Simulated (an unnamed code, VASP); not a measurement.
**PbS (Galena) in two plane-wave programs**

Aim: how closely do two programs agree when they are given the same cell, functional and k mesh? The cell is taken from a series of runs on this material, whose earlier steps may have relaxed, scaled, displaced or heated it; both programs get it as it stands.

Program: the unnamed code. Level of theory: plane waves, with VASP 6.6.1 beside it; B3LYP. Results are calculated unless marked as measured.

### 1. Set-up

The structure is cubic, space group Fm-3m (No. 225). Conventional cell: a = 5.931 Å, b = 5.931 Å, c = 5.931 Å, α = 90.00°, β = 90.00°, γ = 90.00°. Nearest to Pb lie 6 S at 2.97 Å. S has 6 Pb at 2.97 Å nearest. Farther neighbours and most contacts between anions are not listed.

Structure file:

```xyz
2
Lattice="0.0000 2.9657 2.9657 2.9657 0.0000 2.9657 2.9657 2.9657 0.0000" Properties=species:S:1:pos:R:3 pbc="T T T"
Pb    0.0000    0.0000    0.0000
S     2.9657    2.9657    2.9657
```

### 2. VASP: single point, B3LYP

A single point takes one fixed geometry, so differences don't come from the geometry; what else differs is listed under the comparison.

Lines of VASP's logs that name or quote its potential files are left out.

The run reads the wave functions of an earlier VASP run, which isn't shown here.

INCAR reads:

```
SYSTEM = PbS
PREC = Accurate
ENCUT = 400
EDIFF = 1E-06
NELM = 100
ISMEAR = 0
SIGMA = 0.01
LREAL = .FALSE.
ALGO = Normal
LHFCALC = .TRUE.
AEXX = 0.2
GGA = B3
AGGAX = 0.72
AGGAC = 0.81
ALDAC = 0.19
LASPH = .TRUE.
NBANDS = 16
PRECFOCK = Fast
LORBIT = 11
LWAVE = .FALSE.
LCHARG = .FALSE.
KPAR = 8
ISIF = 2
```

POSCAR reads:

```
PbS
1.0
    0.0000000000      2.9657500000      2.9657500000
    2.9657500000      0.0000000000      2.9657500000
    2.9657500000      2.9657500000      0.0000000000
Pb S
1 1
Direct
    0.0000000000      0.0000000000      0.0000000000
    0.5000000000      0.5000000000      0.5000000000
```

KPOINTS reads:

```
Automatic mesh
0
Gamma
6 6 6
0 0 0
```

The projector-augmented-wave data sets are Pb_d and S (PBE family, release 64).

The run is started by

```
$ mpirun -np 8 vasp_std
```

Numbers of over 12 decimals in the logs are rounded to 6 here.

What it wrote:

```text
[banner, memory and clock lines left out]
running    8 mpi-ranks, on    1 nodes
 distrk:  each k-point on    1 cores,    8 groups
 distr:  one band on    1 cores,    1 groups

 POSCAR found type information on POSCAR PbS
 POSCAR found :  2 types and       2 ions
|                                                                             |
|           W    W    AA    RRRRR   N    N  II  N    N   GGGG   !!!           |
|           W    W   A  A   R    R  NN   N  II  NN   N  G    G  !!!           |
|           W    W  A    A  R    R  N N  N  II  N N  N  G       !!!           |
|           W WW W  AAAAAA  RRRRR   N  N N  II  N  N N  G  GGG   !            |
|           WW  WW  A    A  R   R   N   NN  II  N   NN  G    G                |
|           W    W  A    A  R    R  N    N  II  N    N   GGGG   !!!           |
|                                                                             |
|     For optimal performance we recommend to set                             |
|       NCORE = 2 up to number-of-cores-per-socket                            |
|     NCORE specifies how many cores store one orbital (NPAR=cpu/NCORE).      |
|     This setting can greatly improve the performance of VASP for DFT.       |
|     The default, NCORE=1 might be grossly inefficient on modern             |
|     multi-core architectures or massively parallel machines. Do your        |
|     Unfortunately you need to use the default for GW and RPA                |
|     calculations (for HF NCORE is supported but not extensively tested      |
|     yet).                                                                   |
|                                                                             |

|                                                                             |
|               ----> ADVICE to this user running VASP <----                  |
|                                                                             |
|     You enforced a specific xc type in the INCAR file but a different       |
|     [... a line on the potential file left out ...]
|     I HOPE YOU KNOW WHAT YOU ARE DOING!                                     |
|                                                                             |

 LDA part: xc-table for (Slater(with rela. corr.)+VWN3), standard interpolation
 found WAVECAR, reading the header
 POSCAR, INCAR and KPOINTS ok, starting setup
 FFT: planning ... GRIDC
 FFT: planning ... GRID_SOFT
 FFT: planning ... GRID
 reading WAVECAR
 the WAVECAR file was read successfully
 initial charge from wavefunction
 entering main loop
       N       E                     dE             d eps       ncg     rms          rms(c)
DAV:   1    -0.996839523478E+01   -0.99684E+01   -0.36047E-01   512   0.350E+00    0.492E-01
DAV:   2    -0.996107855155E+01    0.73167E-02   -0.28432E-02   664   0.154E+00    0.304E-01
DAV:   3    -0.995787407236E+01    0.32045E-02   -0.16846E-02   704   0.783E-01    0.218E-01
DAV:   4    -0.995875050005E+01   -0.87643E-03   -0.31212E-03   664   0.251E-01    0.239E-01
DAV:   5    -0.995874448492E+01    0.60151E-05   -0.72230E-05   728   0.925E-02    0.144E-01
DAV:   6    -0.995873450865E+01    0.99763E-05   -0.83573E-05   704   0.539E-02    0.758E-02
DAV:   7    -0.995874153052E+01   -0.70219E-05   -0.15074E-05   696   0.198E-02    0.375E-02
DAV:   8    -0.995874286552E+01   -0.13350E-05   -0.67365E-07   520   0.933E-03    0.219E-02
DAV:   9    -0.995874351534E+01   -0.64981E-06   -0.77656E-07   472   0.635E-03
   1 F= -.99587435E+01 E0= -.99587435E+01  d E =-.992593E-22
```

Hardware: 8 MPI ranks of Intel Xeon Platinum 8375C at 2.90GHz (Ice Lake), shared host.

From OUTCAR (step 2):

```text
ion  position               nearest neighbor table
   1  0.000  0.000  0.000-   2 2.97   2 2.97   2 2.97   2 2.97   2 2.97   2 2.97
   2  0.500  0.500  0.500-   1 2.97   1 2.97   1 2.97   1 2.97   1 2.97   1 2.97

  LATTYP: Found a face centered cubic cell.
 ALAT       =     5.9315000000

 Subroutine GETGRP returns: Found 48 space group operations
 (whereof 48 operations were pure point group operations)

The static configuration has the point symmetry O_h .

 Found     16 irreducible k-points:

   k-points           NKPTS =     16   k-points in BZ     NKDIM =    216   number of bands    NBANDS=     16

   dimension x,y,z NGX =    28 NGY =   28 NGZ =   28
   dimension x,y,z NGXF=    56 NGYF=   56 NGZF=   56

   ENCUT  =  400.0 eV  29.40 Ry    5.42 a.u.   6.84  6.84  6.84*2*pi/ulx,y,z

   NELECT =      20.0000    total number of electrons

 k-points in reciprocal lattice and weights: Automatic mesh
   0.00000000  0.00000000  0.00000000       0.005
   0.16666667  0.00000000  0.00000000       0.037
   0.33333333  0.00000000  0.00000000       0.037
   0.50000000  0.00000000  0.00000000       0.019
   0.16666667  0.16666667  0.00000000       0.028
   0.33333333  0.16666667  0.00000000       0.111
   0.50000000  0.16666667  0.00000000       0.111
  -0.33333333  0.16666667  0.00000000       0.111
  -0.16666667  0.16666667  0.00000000       0.056
[...]
-0.33333333  0.33333333  0.16666667       0.111
  -0.33333333  0.50000000  0.16666667       0.056

  exchange ACFDT corr.  =         0.00000000  see jH, gK, PRB 81, 115126

 average (electrostatic) potential at core
       1 -86.8210       2 -81.7620

 E-fermi :   5.6203

 k-point     1 :       0.0000    0.0000    0.0000
  band No.  band energies     occupation
    ...
      6      -9.3338      2.00000
      7      -0.9412      2.00000
      8       3.0535      2.00000
      9       3.0535      2.00000
     10       3.0535      2.00000
     11      11.8991      0.00000
     12      11.8991      0.00000
     13      11.8991      0.00000
     14      13.5963      0.00000
     15      13.5963      0.00000
    ...

 k-point     2 :       0.1667    0.0000    0.0000
  band No.  band energies     occupation
    ...
      6      -9.0865      2.00000
      7      -1.8046      2.00000
      8       3.1429      2.00000
      9       3.1429      2.00000
     10       3.7276      2.00000
     11      10.0607      0.00000
     12      10.6392      0.00000
     13      10.6392      0.00000
     14      13.5800      0.00000
     15      14.2256      0.00000
    ...

 k-point     3 :       0.3333    0.0000    0.0000
  band No.  band energies     occupation
    ...
      6      -8.4626      2.00000
      7      -3.2982      2.00000
      8       3.3643      2.00000
      9       3.3643      2.00000
     10       4.8124      2.00000
     11       7.9780      0.00000
     12       9.0764      0.00000
     13       9.0764      0.00000
     14      14.3346      0.00000
     15      15.6973      0.00000
    ...

  Total        1.4524881      1.4524881      1.4524881      0.0000000      0.0000000     -0.0000000
  in kB       44.6056157     44.6056157     44.6056157      0.0000000      0.0000000     -0.0000000
  external PRESSURE =      44.6056157 kB  Pullay stress =       0.0000000 kB

  energy-cutoff  :      400.00
  volume of cell :       52.17
      direct lattice vectors                 reciprocal lattice vectors
     0.000000000  2.965750000  2.965750000    -0.168591419  0.168591419  0.168591419
     2.965750000  0.000000000  2.965750000     0.168591419 -0.168591419  0.168591419
     2.965750000  2.965750000  0.000000000     0.168591419  0.168591419 -0.168591419

 POSITION                                       TOTAL-FORCE (eV/Angst)
 -----------------------------------------------------------------------------------
      0.00000      0.00000      0.00000         0.000000      0.000000     -0.000000
      2.96575      2.96575      2.96575        -0.000000     -0.000000      0.000000
 -----------------------------------------------------------------------------------
    total drift:                                0.000000      0.000000     -0.000000

  FREE ENERGIE OF THE ION-ELECTRON SYSTEM (eV)
  ---------------------------------------------------
  free  energy   TOTEN  =        -9.9587435153 eV

  energy  without entropy=       -9.9587435153  energy(sigma->0) =       -9.95874352

 total charge
# of ion       s       p       d       tot
------------------------------------------
    1        1.525   0.477   9.853  11.856
    2        1.350   2.387   0.000   3.736
--------------------------------------------------
tot          2.875   2.864   9.853  15.592

[... 3 further parts left out ...]
```

The run ends at a pressure of 4.46 GPa.

### 3. The unnamed code: single point, B3LYP

The unnamed code runs on its default PAW (the set named soft_2) files.

The same cell, functional (in two slightly different forms), mesh and smearing now go to the unnamed code, which takes its cutoff from its data sets.

input.yaml reads:

```yaml
crystal:
  lattice:
    - [0.0, 2.96575, 2.96575]
    - [2.96575, 0.0, 2.96575]
    - [2.96575, 2.96575, 0.0]
  atoms:
    - { symbol: Pb, position: [0.0, 0.0, 0.0] }
    - { symbol: S, position: [0.5, 0.5, 0.5] }
kpoints:
  mp_grid: { grid: [6, 6, 6] }
  band_path:
    path:
      - [0.0, 0.0, 0.0]
      - [0.5, 0.0, 0.5]
      - [0.625, 0.25, 0.625]
      - [0.375, 0.375, 0.75]
      - [0.5, 0.5, 0.5]
      - [0.5, 0.25, 0.75]
    npoints: 1
hamiltonian:
  xc: b3lyp
scf:
  occupations: { method: gaussian, width: 0.01 }
  n_extra_bands: 5
output:
  eigenvalues: true
  populations: true
```

The run is started by

```
$ dft run input.yaml --threads 8 --pin off --max-ram 16384MiB --backend cpu --events-out ev --progress --plain --runs-dir out
```

What it wrote:

```text
scf.n_extra_bands = 5 over 10 filled bands (N_el = 20.0): the run solves 15 bands
Engine: dft, aarch64-unknown-linux-gnu
Pseudopotentials: kind: paw
Pseudopotential: Pb, paw, valence charge 14, recommended cutoff 420 eV (normal), Pb.paw
Pseudopotential: S, paw, valence charge 6, recommended cutoff 420 eV (normal), S.paw
Functional definition: B3LYP
  parameter a0 = 0.2
  parameter ax = 0.72
  parameter ac = 0.81
  exchange = (1 - a0 - ax)*slater_x + ax*b88_x + a0*exact_x
  correlation = (1 - ac)*vwn_rpa_c + ac*lyp_c
Crystal: 2 atoms, lattice volume = 52.172 Å³
Basis set: ecut = 420 eV, 965 PW (Γ), exchange–correlation on 60×60×60 points (8 copies of the dense FFT grid, shifted against one another)
Bands: 15, of which v1, the nominal top of the filled ones, is band 10 counted from 1 (9 counted from 0)
Symmetry: 48 space group operations
Space group: Fm-3m (ITA 225), of the structure as read, at distance tolerance 3.7e-5 Å
k-points: 16 of 216
Non-local potential: Pb, projectors of the file, l = 0: 2, l = 1: 2, l = 2: 2, l = 3: 2
Non-local potential: S, projectors of the file, l = 0: 2, l = 1: 2, l = 2: 2
PAW form: soft (Blöchl's): semilocal exchange-correlation on the pseudo side does not see the compensation charge
PAW frozen core: Pb, regenerated for the run's functional, and the local potential with it (the file was generated under x = pbe(κ = 0.804, μ = 0.219515), c = pbe(β = 0.066725))
PAW frozen core: S, regenerated for the run's functional, and the local potential with it (the file was generated under x = pbe(κ = 0.804, μ = 0.219515), c = pbe(β = 0.066725))
PAW one-centre angular grid: Pb, 590 points (default); XC on 64 Gauss nodes
PAW one-centre angular grid: S, 110 points (default); XC on 64 Gauss nodes
Initial density: superposition of atomic densities (neutral atoms: chi_scale 0, normalization atom), corrected by the library's trained network
Initial wavefunctions: pseudopotential atomic-orbital guess
Functional: x = 0.1 slater + 0.9 b88, c = 0.19 vwn_rpa + 0.81 lyp, warm-up for x = 0.08 slater + 0.72 b88 + 0.2 exact, c = 0.19 vwn_rpa + 0.81 lyp
SCF iter   1: F=—  HF=-12828.083098 eV  |F-HF|=—  |Δ(HF+E_count)|=         —  Δρ=7.39e-3  dr2=4.35e-2  ethr=1.77e-3  ⟨swp⟩=13.6  Hψ=1214  notcnv=0
preconditioner: auto → none  [insulator: Δε(μ)=0.575 eV  Ē_g=16.582 eV  σ=0.010 eV  W_gap=1.00  n_scr=14 (ndim 8)  ℏωp=23.0 eV  f_vac=0.000  D(μ)=0.00/eV (n_scr^D=0)]
SCF iter   2: F=—  HF=-12828.072002 eV  |F-HF|=—  |Δ(HF+E_count)|=   1.11e-2  Δρ=2.60e-3  dr2=5.45e-3  ethr=2.18e-4  ⟨swp⟩=3.6  Hψ=530  notcnv=0  defer=1
iter 3 solved again at ethr=1.99e-7 eV; its pass at ethr=2.73e-5 eV (dr2=3.98e-5 eV) is discarded
SCF iter   3: F=—  HF=-12828.070922 eV  |F-HF|=—  |Δ(HF+E_count)|=   1.08e-3  Δρ=3.64e-4  dr2=3.92e-5  ethr=1.99e-7  ⟨swp⟩=4.1  Hψ=1197  notcnv=0  defer=4
SCF iter   4: F=-12828.070920 eV  HF=-12828.070922 eV  |F-HF|=1.56e-6  |Δ(HF+E_count)|=   5.32e-9  Δρ=1.07e-4  dr2=5.77e-6  ethr=1.96e-7  ⟨swp⟩=3.2  Hψ=457  notcnv=0  defer=3
SCF 1 stopped early in 4 iterations: F = -12828.070920 eV  dr2 = 5.77e-6
  greatest PAW one-centre occupation: 0.982 electrons in one spin orbital (limit 2), on the Pb atom at site 0 (counted from 0), in its partial waves of l = 2
Initial density: handed on by an earlier stage of this run
Initial wavefunctions: those handed on with the density
Functional: x = 0.08 slater + 0.72 b88 + 0.2 exact, c = 0.19 vwn_rpa + 0.81 lyp
Frozen-core exchange: fock
SCF iter   1: F=—  HF=-12829.587451 eV  |F-HF|=—  |Δ(HF+E_count)|=         —  Δρ=4.71e-3  dr2=1.18e-2  ethr=2.88e-7  ⟨swp⟩=9.5  Hψ=1357  notcnv=0
preconditioner: auto → none  [insulator: Δε(μ)=1.298 eV  Ē_g=18.746 eV  σ=0.010 eV  W_gap=1.00  n_scr=14 (ndim 8)  ℏωp=23.0 eV  f_vac=0.003  D(μ)=0.00/eV (n_scr^D=0)]
SCF iter   2: F=—  HF=-12829.583768 eV  |F-HF|=—  |Δ(HF+E_count)|=   3.68e-3  Δρ=1.78e-3  dr2=1.79e-3  ethr=2.88e-7  ⟨swp⟩=4.8  Hψ=927  notcnv=0
SCF iter   3: F=—  HF=-12829.587900 eV  |F-HF|=—  |Δ(HF+E_count)|=   4.13e-3  Δρ=1.25e-3  dr2=6.64e-4  ethr=2.88e-7  ⟨swp⟩=4.2  Hψ=808  notcnv=0  defer=2
SCF iter   4: F=—  HF=-12829.587705 eV  |F-HF|=—  |Δ(HF+E_count)|=   1.95e-4  Δρ=5.05e-4  dr2=1.16e-4  ethr=2.88e-7  ⟨swp⟩=3.0  Hψ=559  notcnv=0
SCF iter   5: F=—  HF=-12829.587752 eV  |F-HF|=—  |Δ(HF+E_count)|=   4.70e-5  Δρ=1.79e-4  dr2=3.56e-5  ethr=2.88e-7  ⟨swp⟩=2.3  Hψ=430  notcnv=0  defer=4
SCF iter   6: F=-12829.587742 eV  HF=-12829.587744 eV  |F-HF|=1.38e-6  |Δ(HF+E_count)|=   8.14e-6  Δρ=4.21e-5  dr2=1.67e-6  ethr=1.30e-7  ⟨swp⟩=2.9  Hψ=431  notcnv=0  defer=4
SCF 2 stopped early in 6 iterations: F = -12829.587742 eV  dr2 = 1.67e-6
  greatest PAW one-centre occupation: 0.983 electrons in one spin orbital (limit 2), on the Pb atom at site 0 (counted from 0), in its partial waves of l = 2
hybrid outer 1: dexx = +4.965e-3 eV, tail = 8.20e-6 eV
Frozen-core exchange: fock
SCF iter   1: F=—  HF=-12829.587680 eV  |F-HF|=—  |Δ(HF+E_count)|=         —  Δρ=3.05e-5  dr2=5.03e-7  ethr=2.05e-7  ⟨swp⟩=4.9  Hψ=628  notcnv=0
preconditioner: auto → none  [insulator: Δε(μ)=1.311 eV  Ē_g=18.736 eV  σ=0.010 eV  W_gap=1.00  n_scr=14 (ndim 8)  ℏωp=23.0 eV  f_vac=0.004  D(μ)=0.00/eV (n_scr^D=0)]
SCF iter   2: F=—  HF=-12829.587680 eV  |F-HF|=—  |Δ(HF+E_count)|=   4.03e-8  Δρ=1.27e-5  dr2=1.12e-7  ethr=1.99e-9  ⟨swp⟩=4.0  Hψ=611  notcnv=0
iter 3 solved again at ethr=2.39e-12 eV; its pass at ethr=4.07e-10 eV (dr2=4.78e-10 eV) is discarded
SCF iter   3: F=-12829.587680 eV  HF=-12829.587680 eV  |F-HF|=1.95e-10  |Δ(HF+E_count)|=   2.50e-8  Δρ=1.64e-6  dr2=2.52e-8  ethr=2.39e-12  ⟨swp⟩=4.6  Hψ=1117  notcnv=0
SCF 3 converged in 3 iterations: F = -12829.587680 eV  dr2 = 2.52e-8
hybrid outer 2: dexx = +1.465e-7 eV, tail = 5.20e-8 eV, Δε = 2.00e-3 eV (about 1.85e-4 eV left of the loop's levels)
NSCF: frozen V_eff on 6 k-points
hybrid SCF converged: 2 outer / 9 inner (+4 warm-up), last move |dexx| = 1.47e-7 eV, tail = 5.20e-8 eV
Stability not checked: this state was not tested for a lower state beside it, because the functional holds exact exchange (a hybrid, or Hartree-Fock), whose exchange loop this test does not read (fock_operator; see scf.lower_state_search)
Free energy (F): -12829.587680 eV
Frozen-core exchange: fock
Harris-Foulkes:  -12829.587680 eV  (|F-HF|=1.95e-10)
Internal energy: -12829.587680 eV  (E = F + TS)
E sigma→0 (E₀):  -12829.587680 eV
Fermi energy:    8.811041 eV
--- Per-component energies (eV) ---
  E_band       = -82.160100
  E_kinetic    = 395.152932
  E_local      = -1222.972222  (includes V_loc(G=0)·N_el)
  E_nonlocal   = 377.779791
  E_hartree    = 476.496154
  E_xc         = -260.403363
  E_vxc        = -178.821352  (∫ρ·V_xc dr)
  E_exx        = -40.643055  (= α·E_x^exact, valence–valence)
  E_paw        = -11041.765618  (= ΣΔE_a)
  E_vpaw       = -325.004605  (= ΣTr[D̂ρ^β])
  E_aug_tail   = 0.000053  (compensation charges beyond the density's cutoff)
  E_ewald      = -1513.356403
  E_core_change = 0.124052  (= ΣΔE_core)
  E_smearing   = -0.000000  (= −TS)
  E_closure    = 0.000000  (closes the sum)
  Σ components = -12829.587680   (vs F -12829.587680, Δ=0.00e0)
--- Band table (eV; the first three rows and the last of 16) ---
  k-point 0: bands = [... 6 lower, 1.6284, 5.6667, 5.6667, 5.6667, 14.4911, 14.4911, 14.4911, 16.1886, ... 1 higher]
  k-point 1: bands = [... 6 lower, 0.7720, 5.7571, 5.7571, 6.3325, 12.6548, 13.2342, 13.2342, 16.1749, ... 1 higher]
  k-point 2: bands = [... 6 lower, -0.7148, 5.9819, 5.9819, 7.4170, 10.5671, 11.6706, 11.6706, 16.9317, ... 1 higher]
  k-point 15: bands = [... 6 lower, -0.3253, 2.8450, 3.7595, 6.1383, 12.3294, 13.6450, 14.5256, 16.3122, ... 1 higher]
--- Löwdin populations: 2 sites ---
  site symbol       q [e]
     0     Pb     13.4048
     1      S      6.5370
  spilling = 0.002910 (of n_electrons = 20.000000)
```

It took 16 s on 8 threads of Arm Neoverse V1, shared host; peak memory 1.6 GiB.

### 4. Differences

Known differences besides the potentials themselves: exact exchange at q = 0 is treated differently, which shows on coarse meshes; VASP keeps PBE cores, the unnamed code makes them for the functional; the cutoff is 420 eV in the unnamed code and 400 eV in VASP; VASP's log shows a relativistic correction to its local exchange, the unnamed code's none; VASP takes a coarser grid for exact exchange (PRECFOCK = Fast). Total energies have different zeros and are not compared.

Compared:

| quantity | unnamed code | VASP | difference |
| --- | --- | --- | --- |
| gap on the k mesh (eV) | 1.311 | 1.318 | -0.007 |

A gap on the mesh is an upper bound, since the band edges may lie between its points; neither run holds spin-orbit coupling, which can move the band edges of a compound of Pb.

### 5. What came out

| Property | Result |
| --- | --- |
| difference in gap on the k mesh (single point, B3LYP) | -0.0072 eV |

What this shows: The difference in gap on the k mesh is -0.0072 eV (single point, B3LYP), within the 0.08 eV picked in this series as the mark of a large difference. How closely two codes agree says nothing of how well the functional describes the real material.

[Lines on the potential files, build, host, timing and source positions are cut from VASP's logs without a mark.]

[Logs are printed without paths, hosts, clocks, repeated set-up lines and the standing remarks that a program may print on its own settings, such as how far it seeks lower states.]

[Hosts, paths, dates, database ids (printed as entryN), source tags and the programs' standing remarks are cut or masked in the printed files.]

[VASP runs that did not converge can be left out without a line of their own.]
